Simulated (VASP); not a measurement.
# LaBi (Fm-3m) in VASP: a series of runs

LaBi is run at these levels: r2SCAN+rVV10; tasks: single point.

All numbers are computed with VASP 6.6.1; they aren't measurements. Logs are shortened: lines on timing, memory, paths and dates and some standing lists are left out, and cuts for length are marked.

## (1) The cell of the first run

It takes space group Fm-3m (No. 225, cubic). Conventional cell: a = 6.565 Å, b = 6.565 Å, c = 6.565 Å, α = 90.00°, β = 90.00°, γ = 90.00°. Within 4.3 Å of La (site symmetry m-3m) lie 6 Bi at 3.28 Å. Within 4.3 Å of Bi (site symmetry m-3m) lie 6 La at 3.28 Å.

## (2) Single point, r2SCAN+rVV10

The input, POSCAR:

```
LaBi
1.0
    0.0000000000      3.2825000000      3.2825000000
    3.2825000000      0.0000000000      3.2825000000
    3.2825000000      3.2825000000      0.0000000000
La Bi
1 1
Direct
    0.0000000000      0.0000000000      0.0000000000
    0.5000000000      0.5000000000      0.5000000000
```

The input, INCAR.step1:

```
PREC = Accurate
ENCUT = 550
ISMEAR = 0
SIGMA = 0.1
LREAL = False
LASPH = True
NELM = 200
NBANDS = 20
GGA = PE
ALGO = Normal
EDIFF = 1E-5
LWAVE = True
LCHARG = False
GGA_COMPAT = False
LMAXMIX = 6
```

The input, INCAR.step2:

```
PREC = Accurate
ENCUT = 550
EDIFF = 1E-6
ISMEAR = 0
SIGMA = 0.1
LREAL = False
LASPH = True
NELM = 200
ALGO = Normal
ISIF = 2
LWAVE = False
LCHARG = True
METAGGA = R2SCAN
LMIXTAU = True
LUSE_VDW = True
IVDW_NL = 2
BPARAM = 11.95
CPARAM = 0.0093
LELF = True
LVHAR = True
NBANDS = 20
ISTART = 1
GGA_COMPAT = False
LMAXMIX = 6
```

The input, KPOINTS:

```
Automatic mesh
0
Gamma
  6 6 6
```

Potentials or basis: VASP PAW PBE potentials, release 64 (La, Bi_d).

Started as:

```console
$ cat potpaw_PBE.64/La/POTCAR potpaw_PBE.64/Bi_d/POTCAR > POTCAR
$ cp INCAR.step1 INCAR
$ mpirun -np 1 vasp_std > vasp.out
$ cp INCAR.step2 INCAR
$ mpirun -np 1 vasp_std > vasp.out
```

OUTCAR:

```text
PREC = Accurate
   ENCUT = 550
   EDIFF = 1E-6
   ISMEAR = 0
   LREAL = False
   LASPH = True
   NELM = 200
   ISIF = 2
   METAGGA = R2SCAN
   IVDW_NL = 2
   BPARAM = 11.95
   ISTART = 1

 ion  position               nearest neighbor table
   1  0.000  0.000  0.000-   2 3.28   2 3.28   2 3.28   2 3.28   2 3.28   2 3.28
   2  0.500  0.500  0.500-   1 3.28   1 3.28   1 3.28   1 3.28   1 3.28   1 3.28

  LATTYP: Found a face centered cubic cell.
 ALAT       =     6.5650000000

  Lattice vectors:

 A1 = (   0.0000000000,   3.2825000000,   3.2825000000)
 A2 = (   3.2825000000,   0.0000000000,   3.2825000000)
 A3 = (   3.2825000000,   3.2825000000,   0.0000000000)

Analysis of symmetry for initial positions (statically):
=====================================================================
 Subroutine PRICEL returns:
 Original cell was already a primitive cell.

 Routine SETGRP: Setting up the symmetry group for a
 face centered cubic supercell.

 Subroutine GETGRP returns: Found 48 space group operations
 (whereof 48 operations were pure point group operations)
 out of a pool of 48 trial point group operations.

The static configuration has the point symmetry O_h .

Analysis of symmetry for dynamics (positions and initial velocities):
=====================================================================
 Subroutine PRICEL returns:
 Original cell was already a primitive cell.

 Routine SETGRP: Setting up the symmetry group for a
 face centered cubic supercell.

 Subroutine GETGRP returns: Found 48 space group operations
 (whereof 48 operations were pure point group operations)
 out of a pool of 48 trial point group operations.

The dynamic configuration has the point symmetry O_h .

 Subroutine INISYM returns: Found 48 space group operations
 (whereof 48 operations are pure point group operations),
 and found     1 'primitive' translations

----------------------------------------------------------------------------------------

                                     Primitive cell

  volume of cell :      70.7366

  direct lattice vectors                    reciprocal lattice vectors
     0.000000000  3.282500000  3.282500000    -0.152322925  0.152322925  0.152322925
     3.282500000  0.000000000  3.282500000     0.152322925 -0.152322925  0.152322925
     3.282500000  3.282500000  0.000000000     0.152322925  0.152322925 -0.152322925

[... 70 lines left out ...]
   LSORBIT =      F    spin-orbit coupling
   LASPH  =      T    aspherical Exc in radial PAW
   ENCUT  =  550.0 eV  40.42 Ry    6.36 a.u.   8.88  8.88  8.88*2*pi/ulx,y,z
   NELM   =    200;   NELMIN=  2; NELMDL=  0     # of ELM steps
   EDIFF  = 0.1E-05   stopping-criterion for ELM
   LREAL  =      F    real-space projection
   EDIFFG = 0.1E-04   stopping-criterion for IOM
   NSW    =      0    number of steps for IOM
   IBRION =     -1    ionic relax: 0-MD 1-quasi-New 2-CG
   NFREE  =      0    steps in history (QN), initial steepest desc. (CG)
   ISIF   =      2    stress and relaxation
   ISYM   =      2    0-nonsym 1-usesym 2-fastsym
   POTIM  = 0.5000    time-step for ionic-motion
   TEBEG  =    0.0;   TEEND  =   0.0 temperature during run
   PSTRESS=    0.0 pullay stress
   NELECT =      26.0000    total number of electrons
   NUPDOWN=      -1.0000    fix difference up-down
   EMIN   =  10.00;   EMAX   =-10.00  energy-range for DOS
   EFERMI =   0.00;   METHOD = LEGACY
   ISMEAR =     0;   SIGMA  =   0.10  broadening in eV -4-tet -1-fermi 0-gaus
   EFERMI_NEDOS =   21; number of points for ismear=-14 and -15
   IALGO  =     38    algorithm
   IMIX   =      4    mixing-type and parameters
     AMIX     =   0.40;   BMIX     =  1.00
     AMIX_MAG =   1.60;   BMIX_MAG =  1.00
  volume/ion in A,a.u.               =      35.37       238.68
  Fermi-wavevector in a.u.,A,eV,Ry     =   1.172694  2.216070 18.710871  1.375210
  Thomas-Fermi vector in A             =   2.309118
   LORBIT       =      0    0 simple, 1 ext, 2 COOP (PROOUT), +10 PAW based schemes
   METAGGA = R2SCAN    functional components
   LHFCALC =     F    Hartree Fock is set to
   AEXX    =    0.0000 exact exchange contribution
   IVDW_NL    =     2    kernel type
   BPARAM     =11.9500
   IVDW    =     0    specifies the selected vdW correction
   LEPSILON=     F    determine dielectric tensor
   LRPA    =     F    only Hartree local field effects (RPA)
 non-spin polarized calculation
 Gauss-broadening in eV      SIGMA  =   0.10
  energy-cutoff  :      550.00
  volume of cell :       70.74
 maximum number of plane-waves:      2090
   NGX = 17   NGY = 17   NGZ = 17

 number of electron      25.9999995 magnetization

 Free energy of the ion-electron system (eV)
  ---------------------------------------------------
  ext. energy  EPLUGINS =         0.00000000
  ---------------------------------------------------
  free energy    TOTEN  =       -90.25522746 eV

  energy without entropy =      -90.25480953  energy(sigma->0) =      -90.25501849

 E-fermi :   6.9656     XC(G=0): -10.2097

 val. band max:        6.8466903443   @ k =   0.5000   0.5000   0.0000
 cond. band min:       7.1090578727   @ k =   0.3333   0.3333   0.0000
 fundamental gap:      0.2623675283
 Fermi energy:         6.9655993560

 k-point     1 :       0.0000    0.0000    0.0000
  band No.  band energies     occupation
      1     -26.9676      2.00000
      2     -15.2782      2.00000
      3     -15.2782      2.00000
      4     -15.2198      2.00000
      5     -15.2198      2.00000
      6     -15.2198      2.00000
[... 357 lines left out ...]
     19       9.4468      0.00000
     20       9.4977      0.00000

------------------------ aborting loop because EDIFF is reached ----------------------------------------

  FORCE on cell =-STRESS in cart. coord.  units (eV):
  Direction    XX          YY          ZZ          XY          YZ          ZX
  --------------------------------------------------------------------------------------
  -------------------------------------------------------------------------------------
  Total        0.7200692      0.7200692      0.7200692      0.0000000      0.0000000      0.0000000
  in kB       16.3094991     16.3094991     16.3094991      0.0000000      0.0000000      0.0000000
  external PRESSURE =      16.3094991 kB  Pullay stress =       0.0000000 kB

 VOLUME and BASIS-vectors are now :
 -----------------------------------------------------------------------------
  energy-cutoff  :      550.00
  volume of cell :       70.74
      direct lattice vectors                 reciprocal lattice vectors
     0.000000000  3.282500000  3.282500000    -0.152322925  0.152322925  0.152322925
     3.282500000  0.000000000  3.282500000     0.152322925 -0.152322925  0.152322925
     3.282500000  3.282500000  0.000000000     0.152322925  0.152322925 -0.152322925

 POSITION                                       TOTAL-FORCE (eV/Angst)
 -----------------------------------------------------------------------------------
      0.00000      0.00000      0.00000        -0.000000      0.000000      0.000000
      3.28250      3.28250      3.28250         0.000000     -0.000000     -0.000000
 -----------------------------------------------------------------------------------
    total drift:                               -0.000000      0.000000      0.000000

  FREE ENERGIE OF THE ION-ELECTRON SYSTEM (eV)
  ---------------------------------------------------
  free  energy   TOTEN  =       -90.2552274559 eV

  energy  without entropy=      -90.2548095300  energy(sigma->0) =      -90.25501849
```

OUTCAR.step1:

```text
PREC = Accurate
   ENCUT = 550
   ISMEAR = 0
   LREAL = False
   LASPH = True
[... 578 lines left out ...]
      0.00000      0.00000      0.00000        -0.000000      0.000000     -0.000000
      3.28250      3.28250      3.28250         0.000000     -0.000000      0.000000
 -----------------------------------------------------------------------------------
    total drift:                                0.000000      0.000000      0.000000

  FREE ENERGIE OF THE ION-ELECTRON SYSTEM (eV)
  ---------------------------------------------------
  free  energy   TOTEN  =       -10.8863132547 eV

  energy  without entropy=      -10.8843023845  energy(sigma->0) =      -10.88530782
```

It took 3.2 min on 1 thread of Intel Xeon 8481C, shared host; peak memory 0.4 GiB.

Results:

```
Free energy            : -90.2552 eV
Pressure               : 1.6 GPa
Band gap on the k mesh : zero (bands 13 and 14 overlap by 0.31 eV)
```

Caveat: the PAW data sets were made with another functional, which shifts forces and pressure a little; spin-orbit coupling is left out, which moves the levels of the heavy elements.

## (3) Single point, r2SCAN+rVV10

This run uses another cell than the first one, of 36.36 Å³/atom.

The input, POSCAR:

```
LaBi
1.0
    0.0000000000      3.3127571321      3.3127571321
    3.3127571321      0.0000000000      3.3127571321
    3.3127571321      3.3127571321      0.0000000000
La Bi
1 1
Direct
    0.0000000000      0.0000000000      0.0000000000
    0.5000000000      0.5000000000      0.5000000000
```

The input, INCAR.step1:

```
SYSTEM = LaBi
ALGO = Normal
EDIFF = 1E-5
ENCUT = 550
GGA = PE
GGA_COMPAT = .FALSE.
ISMEAR = 0
LASPH = .TRUE.
LCHARG = .FALSE.
LMAXMIX = 6
LREAL = .FALSE.
LWAVE = .TRUE.
NBANDS = 20
NELM = 200
PREC = Accurate
SIGMA = 0.1
```

The input, INCAR.step2:

```
SYSTEM = LaBi
ALGO = Normal
BPARAM = 11.95
CPARAM = 0.0093
EDIFF = 1E-6
ENCUT = 550
GGA_COMPAT = .FALSE.
ISIF = 2
ISMEAR = 0
ISTART = 1
IVDW_NL = 2
LASPH = .TRUE.
LCHARG = .TRUE.
LELF = .TRUE.
LMAXMIX = 6
LMIXTAU = .TRUE.
LREAL = .FALSE.
LUSE_VDW = .TRUE.
LVHAR = .TRUE.
LWAVE = .FALSE.
METAGGA = R2SCAN
NBANDS = 20
NELM = 200
PREC = Accurate
SIGMA = 0.1
```

The input, KPOINTS:

```
k-points
0
G
  12 12 12
  0 0 0
```

Potentials or basis: VASP PAW PBE potentials, release 64 (La, Bi_d).

Started as:

```console
$ cat potpaw_PBE.64/La/POTCAR potpaw_PBE.64/Bi_d/POTCAR > POTCAR
$ cp INCAR.step1 INCAR
$ mpirun -np 1 vasp_std > vasp.out
$ cp INCAR.step2 INCAR
$ mpirun -np 1 vasp_std > vasp.out
```

OUTCAR:

```text
SYSTEM = LaBi
   BPARAM = 11.95
   EDIFF = 1E-6
   ENCUT = 550
   ISIF = 2
   ISMEAR = 0
   ISTART = 1
   IVDW_NL = 2
   LASPH = .TRUE.
   LREAL = .FALSE.
   METAGGA = R2SCAN
   NELM = 200
   PREC = Accurate

 ion  position               nearest neighbor table
   1  0.000  0.000  0.000-   2 3.31   2 3.31   2 3.31   2 3.31   2 3.31   2 3.31
   2  0.500  0.500  0.500-   1 3.31   1 3.31   1 3.31   1 3.31   1 3.31   1 3.31

  LATTYP: Found a face centered cubic cell.
 ALAT       =     6.6255142642

  Lattice vectors:

 A1 = (   0.0000000000,   3.3127571321,   3.3127571321)
 A2 = (   3.3127571321,   0.0000000000,   3.3127571321)
 A3 = (   3.3127571321,   3.3127571321,   0.0000000000)

Analysis of symmetry for initial positions (statically):
=====================================================================
 Subroutine PRICEL returns:
 Original cell was already a primitive cell.

 Routine SETGRP: Setting up the symmetry group for a
 face centered cubic supercell.

 Subroutine GETGRP returns: Found 48 space group operations
 (whereof 48 operations were pure point group operations)
 out of a pool of 48 trial point group operations.
[... 161 lines left out ...]
  free energy    TOTEN  =       -90.27138606 eV

  energy without entropy =      -90.27069218  energy(sigma->0) =      -90.27103912

 E-fermi :   6.7312     XC(G=0): -10.0774

 val. band max:        6.6941159390   @ k =   0.0833   0.0833   0.0000
 cond. band min:       6.8667920204   @ k =   0.0000   0.0000   0.0000
 fundamental gap:      0.1726760814
 Fermi energy:         6.7312170818

 k-point     1 :       0.0000    0.0000    0.0000
  band No.  band energies     occupation
      1     -27.3250      2.00000
      2     -15.5161      2.00000
      3     -15.5161      2.00000
      4     -15.4615      2.00000
      5     -15.4615      2.00000
      6     -15.4615      2.00000
[... 541 lines left out ...]
     19       9.0808      0.00000
     20       9.1148      0.00000

 [... further k-points ...]

------------------------ aborting loop because EDIFF is reached ----------------------------------------

  FORCE on cell =-STRESS in cart. coord.  units (eV):
  Direction    XX          YY          ZZ          XY          YZ          ZX
  --------------------------------------------------------------------------------------
  -------------------------------------------------------------------------------------
  Total        0.0248932      0.0248932      0.0248932      0.0000000      0.0000000     -0.0000000
  in kB        0.5485207      0.5485207      0.5485207      0.0000000      0.0000000     -0.0000000
  external PRESSURE =       0.5485207 kB  Pullay stress =       0.0000000 kB

 VOLUME and BASIS-vectors are now :
 -----------------------------------------------------------------------------
  energy-cutoff  :      550.00
  volume of cell :       72.71
      direct lattice vectors                 reciprocal lattice vectors
     0.000000000  3.312757132  3.312757132    -0.150931680  0.150931680  0.150931680
     3.312757132  0.000000000  3.312757132     0.150931680 -0.150931680  0.150931680
     3.312757132  3.312757132  0.000000000     0.150931680  0.150931680 -0.150931680

 POSITION                                       TOTAL-FORCE (eV/Angst)
 -----------------------------------------------------------------------------------
      0.00000      0.00000      0.00000         0.000000      0.000000     -0.000000
      3.31276      3.31276      3.31276        -0.000000     -0.000000      0.000000
 -----------------------------------------------------------------------------------
    total drift:                                0.000000     -0.000000      0.000000

  FREE ENERGIE OF THE ION-ELECTRON SYSTEM (eV)
  ---------------------------------------------------
  free  energy   TOTEN  =       -90.2713860631 eV

  energy  without entropy=      -90.2706921817  energy(sigma->0) =      -90.27103912
```

It took 6.6 min on 1 thread of Intel Xeon 8481C, shared host; peak memory 0.49 GiB.

Results:

```yaml
Free_energy: -90.2714 eV
Pressure: 0.1 GPa
Band_gap_on_the_k_mesh: zero (bands 13 and 14 overlap by 0.24 eV)
```

Caveat: the PAW data sets were made with another functional, which shifts forces and pressure a little; spin-orbit coupling is left out, which moves the levels of the heavy elements.

The gap in the log of VASP goes by the Fermi energy; the results here count the filled bands.